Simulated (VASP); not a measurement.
# CdTe (F-43m) in VASP: notebook

Aim: see how the results for CdTe move with the level of theory and the settings. Levels: r2SCAN, HSE06. Tasks: single point.

Everything below comes from runs of VASP 6.6.1. Logs are shortened: lines on timing, memory, paths and dates and some standing lists are left out, and cuts for length are marked.

### Step 1. The cell of the first run

It takes space group F-43m (No. 216, cubic). The conventional cell has a = 6.480 Å, b = 6.480 Å, c = 6.480 Å, α = 90.00°, β = 90.00°, γ = 90.00°. Cd (site symmetry -43m) has 4 Te at 2.81 Å within 3.7 Å. Within 3.7 Å of Te (site symmetry -43m) lie 4 Cd at 2.81 Å.

### Step 2. Single point, r2SCAN

POSCAR reads:

```
CdTe
1.0
    0.0000000000      0.0000000000      6.4800000000
    6.4800000000      0.0000000000      0.0000000000
    0.0000000000      6.4800000000      0.0000000000
Cd Te
4 4
Direct
    0.0000000000      0.0000000000      0.0000000000
    0.0000000000      0.5000000000      0.5000000000
    0.5000000000      0.5000000000      0.0000000000
    0.5000000000      0.0000000000      0.5000000000
    0.2500000000      0.2500000000      0.2500000000
    0.2500000000      0.7500000000      0.7500000000
    0.7500000000      0.7500000000      0.2500000000
    0.7500000000      0.2500000000      0.7500000000
```

INCAR.step1 reads:

```
SYSTEM = CdTe
PREC = Accurate ; ENCUT = 520
ISMEAR = -1 ; SIGMA = 0.02
LREAL = .False. ; LASPH = .True.
NELM = 100 ; NBANDS = 46
GGA = PE ; ALGO = Normal
EDIFF = 1E-4 ; LWAVE = .True.
LCHARG = .False.
```

INCAR.step2 reads:

```
SYSTEM = CdTe
PREC = Accurate ; ENCUT = 520
EDIFF = 1E-6 ; ISMEAR = -1
SIGMA = 0.02 ; LREAL = .False.
LASPH = .True. ; NELM = 100
ALGO = Normal ; ISIF = 2
LWAVE = .False. ; LCHARG = .False.
METAGGA = R2SCAN ; LMIXTAU = .True.
NBANDS = 46 ; ISTART = 1
```

KPOINTS reads:

```
regular mesh
0
Gamma
  4 4 4
  0 0 0
```

Potentials or basis: VASP PAW PBE potentials, release 64 (Cd, Te).

Launch:

```
cat potpaw_PBE.64/Cd/POTCAR potpaw_PBE.64/Te/POTCAR > POTCAR
cp INCAR.step1 INCAR
mpirun -np 1 vasp_std > vasp.out
cp INCAR.step2 INCAR
mpirun -np 1 vasp_std > vasp.out
```

OUTCAR:

```text
SYSTEM = CdTe
   PREC = Accurate
   ENCUT = 520
   EDIFF = 1E-6
   ISMEAR = -1
   LREAL = .False.
   LASPH = .True.
   NELM = 100
   ISIF = 2
   METAGGA = R2SCAN
   ISTART = 1

 ion  position               nearest neighbor table
   1  0.000  0.000  0.000-   5 2.81   6 2.81   7 2.81   8 2.81
   2  0.000  0.500  0.500-   5 2.81   6 2.81   7 2.81   8 2.81
   3  0.500  0.500  0.000-   5 2.81   6 2.81   7 2.81   8 2.81
   4  0.500  0.000  0.500-   5 2.81   6 2.81   7 2.81   8 2.81
   5  0.250  0.250  0.250-   1 2.81   2 2.81   3 2.81   4 2.81
   6  0.250  0.750  0.750-   1 2.81   2 2.81   3 2.81   4 2.81
   7  0.750  0.750  0.250-   1 2.81   2 2.81   3 2.81   4 2.81
   8  0.750  0.250  0.750-   1 2.81   2 2.81   3 2.81   4 2.81

  LATTYP: Found a simple cubic cell.
 ALAT       =     6.4800000000

  Lattice vectors:

 A1 = (   0.0000000000,   0.0000000000,   6.4800000000)
 A2 = (   6.4800000000,   0.0000000000,   0.0000000000)
 A3 = (   0.0000000000,   6.4800000000,   0.0000000000)

Analysis of symmetry for initial positions (statically):
=====================================================================
 Subroutine PRICEL returns following result:

  LATTYP: Found a face centered cubic cell.
 ALAT       =     6.4800000000

  Lattice vectors:

 A1 = (  -3.2400000000,   0.0000000000,   3.2400000000)
 A2 = (   0.0000000000,   3.2400000000,   3.2400000000)
 A3 = (  -3.2400000000,   3.2400000000,   0.0000000000)

   4 primitive cells build up your supercell.

 Routine SETGRP: Setting up the symmetry group for a
 simple cubic supercell.

 Subroutine GETGRP returns: Found 24 space group operations
 (whereof 24 operations were pure point group operations)
 out of a pool of 48 trial point group operations.

The static configuration has the point symmetry T_d .

Analysis of symmetry for dynamics (positions and initial velocities):
=====================================================================
 Subroutine PRICEL returns following result:

  LATTYP: Found a face centered cubic cell.
 ALAT       =     6.4800000000

  Lattice vectors:

[... 94 lines left out ...]
   LSORBIT =      F    spin-orbit coupling
   LASPH  =      T    aspherical Exc in radial PAW
   ENCUT  =  520.0 eV  38.22 Ry    6.18 a.u.  12.05 12.05 12.05*2*pi/ulx,y,z
   NELM   =    100;   NELMIN=  2; NELMDL=  0     # of ELM steps
   EDIFF  = 0.1E-05   stopping-criterion for ELM
   LREAL  =      F    real-space projection
   EDIFFG = 0.1E-04   stopping-criterion for IOM
   NSW    =      0    number of steps for IOM
   IBRION =     -1    ionic relax: 0-MD 1-quasi-New 2-CG
   NFREE  =      0    steps in history (QN), initial steepest desc. (CG)
   ISIF   =      2    stress and relaxation
   ISYM   =      2    0-nonsym 1-usesym 2-fastsym
   POTIM  = 0.5000    time-step for ionic-motion
   TEBEG  =    0.0;   TEEND  =   0.0 temperature during run
   PSTRESS=    0.0 pullay stress
   NELECT =      72.0000    total number of electrons
   NUPDOWN=      -1.0000    fix difference up-down
   EMIN   =  10.00;   EMAX   =-10.00  energy-range for DOS
   EFERMI =   0.00;   METHOD = LEGACY
   ISMEAR =    -1;   SIGMA  =   0.02  broadening in eV -4-tet -1-fermi 0-gaus
   EFERMI_NEDOS =   21; number of points for ismear=-14 and -15
   IALGO  =     38    algorithm
   IMIX   =      4    mixing-type and parameters
     AMIX     =   0.40;   BMIX     =  1.00
     AMIX_MAG =   1.60;   BMIX_MAG =  1.00
  volume/ion in A,a.u.               =      34.01       229.53
  Fermi-wavevector in a.u.,A,eV,Ry     =   1.051019  1.986138 15.029559  1.104641
  Thomas-Fermi vector in A             =   2.186046
   LORBIT       =      0    0 simple, 1 ext, 2 COOP (PROOUT), +10 PAW based schemes
   METAGGA = R2SCAN    functional components
   LHFCALC =     F    Hartree Fock is set to
   AEXX    =    0.0000 exact exchange contribution
   IVDW    =     0    specifies the selected vdW correction
   LEPSILON=     F    determine dielectric tensor
   LRPA    =     F    only Hartree local field effects (RPA)
 non-spin polarized calculation
  energy-cutoff  :      520.00
  volume of cell :      272.10
 maximum number of plane-waves:      7400
   NGX = 25   NGY = 25   NGZ = 25

 number of electron      71.9999971 magnetization

 Free energy of the ion-electron system (eV)
  ---------------------------------------------------
  ext. energy  EPLUGINS =         0.00000000
  ---------------------------------------------------
  free energy    TOTEN  =      -186.52603838 eV

  energy without entropy =     -186.52603838  energy(sigma->0) =     -186.52603838

 E-fermi :   2.5810     XC(G=0):  -9.1064

 val. band max:        2.1054872096   @ k =   0.0000   0.0000   0.0000
 cond. band min:       3.3799714739   @ k =   0.0000   0.0000   0.0000
 fundamental gap:      1.2744842643
 Fermi energy:         2.5809658952

 k-point     1 :       0.0000    0.0000    0.0000
  band No.  band energies     occupation
      1      -9.4258      2.00000
      2      -8.8922      2.00000
      3      -8.8922      2.00000
      4      -8.8922      2.00000
      5      -6.4574      2.00000
      6      -6.4574      2.00000
[... 479 lines left out ...]
     45       7.6907      0.00000
     46       7.6907      0.00000

------------------------ aborting loop because EDIFF is reached ----------------------------------------

  FORCE on cell =-STRESS in cart. coord.  units (eV):
  Direction    XX          YY          ZZ          XY          YZ          ZX
  --------------------------------------------------------------------------------------
  -------------------------------------------------------------------------------------
  Total        2.8515592      2.8515592      2.8515592     -0.0000000      0.0000000      0.0000000
  in kB       16.7906676     16.7906676     16.7906676     -0.0000000      0.0000000      0.0000000
  external PRESSURE =      16.7906676 kB  Pullay stress =       0.0000000 kB

 VOLUME and BASIS-vectors are now :
 -----------------------------------------------------------------------------
  energy-cutoff  :      520.00
  volume of cell :      272.10
      direct lattice vectors                 reciprocal lattice vectors
     0.000000000  0.000000000  6.480000000     0.000000000  0.000000000  0.154320988
     6.480000000  0.000000000  0.000000000     0.154320988  0.000000000  0.000000000
     0.000000000  6.480000000  0.000000000     0.000000000  0.154320988  0.000000000

 POSITION                                       TOTAL-FORCE (eV/Angst)
 -----------------------------------------------------------------------------------
      0.00000      0.00000      0.00000         0.000000      0.000000      0.000000
      3.24000      3.24000      0.00000         0.000000      0.000000     -0.000000
      3.24000      0.00000      3.24000         0.000000      0.000000     -0.000000
      0.00000      3.24000      3.24000        -0.000000     -0.000000      0.000000
      1.62000      1.62000      1.62000        -0.000000      0.000000      0.000000
      4.86000      4.86000      1.62000        -0.000000      0.000000      0.000000
      4.86000      1.62000      4.86000        -0.000000      0.000000      0.000000
      1.62000      4.86000      4.86000        -0.000000      0.000000      0.000000
 -----------------------------------------------------------------------------------
    total drift:                               -0.000000     -0.000000      0.000000

  FREE ENERGIE OF THE ION-ELECTRON SYSTEM (eV)
  ---------------------------------------------------
  free  energy   TOTEN  =      -186.5260383777 eV

  energy  without entropy=     -186.5260383777  energy(sigma->0) =     -186.52603838
```

It took 11 min on 1 thread of Intel Xeon Platinum 8259CL at 2.50GHz (Skylake/Cascade Lake), shared host; peak memory 0.42 GiB.

Results:

- Free energy: -186.5260 eV
- Pressure: 1.7 GPa
- Band gap on the k mesh: 1.27 eV

Caveat: the PAW data sets were made with another functional, which shifts forces and pressure a little; spin-orbit coupling is left out, which moves the levels of the heavy elements.

### Step 3. Single point, HSE06

POSCAR reads:

```
CdTe
1.0
    0.0000000000      3.2400000000      3.2400000000
    3.2400000000      0.0000000000      3.2400000000
    3.2400000000      3.2400000000      0.0000000000
Cd Te
1 1
Direct
    0.0000000000      0.0000000000      0.0000000000
    0.2500000000      0.2500000000      0.2500000000
```

INCAR.step1 reads:

```
  ALGO = Normal
  EDIFF = 1E-5
  ENCUT = 520
  GGA = PE
  ISIF = 2
  ISMEAR = -1
  LASPH = T
  LCHARG = F
  LREAL = F
  LUSENCCL = F
  LWAVE = T
  NBANDS = 16
  NELM = 80
  PREC = Accurate
  SIGMA = 0.02
```

INCAR.step2 reads:

```
  ALGO = Normal
  EDIFF = 1E-7
  ENCUT = 520
  GGA = PE
  HFSCREEN = 0.2079
  ISIF = 2
  ISMEAR = -1
  ISTART = 1
  LASPH = T
  LCHARG = F
  LHFCALC = T
  LREAL = F
  LUSENCCL = F
  LWAVE = F
  NBANDS = 16
  NELM = 80
  PREC = Accurate
  PRECFOCK = Normal
  SIGMA = 0.02
```

KPOINTS reads:

```
k-points
0
Gamma
  4 4 4
```

Potentials or basis: VASP PAW PBE potentials, release 64 (Cd, Te).

Launch:

```
cat potpaw_PBE.64/Cd/POTCAR potpaw_PBE.64/Te/POTCAR > POTCAR
cp INCAR.step1 INCAR
mpirun -np 1 vasp_std > vasp.out
cp INCAR.step2 INCAR
mpirun -np 1 vasp_std > vasp.out
```

Run time: 13 min. Hardware: 1 × NVIDIA H100 80GB with 1 thread of AMD EPYC 7R13 (Zen 3), shared host; peak memory 1.3 GiB.

The run converged. Its results:

```yaml
Free_energy: -5.9777 eV
Pressure: 1.9 GPa
Band_gap_on_the_k_mesh: 1.57 eV
```

Levels at points of the mesh, in eV from the valence-band top:
| k point | band 6 | band 7 | band 8 | band 9 | band 10 | band 11 | band 12 | band 13 |
| --- | --- | --- | --- | --- | --- | --- | --- | --- |
| (0.00, 0.00, 0.00) | -9.34 | 0.00 | 0.00 | 0.00 | 1.57 | 5.47 | 5.47 | 5.47 |
| (0.50, 0.00, 0.00) | -8.89 | -4.74 | -0.83 | -0.83 | 2.62 | 6.05 | 6.05 | 7.98 |
| (0.50, 0.50, 0.00) | -8.70 | -4.60 | -2.00 | -2.00 | 3.27 | 3.47 | 9.99 | 10.38 |

Caveat: the PAW data sets were made with another functional, which shifts forces and pressure a little; spin-orbit coupling is left out, which moves the levels of the heavy elements.
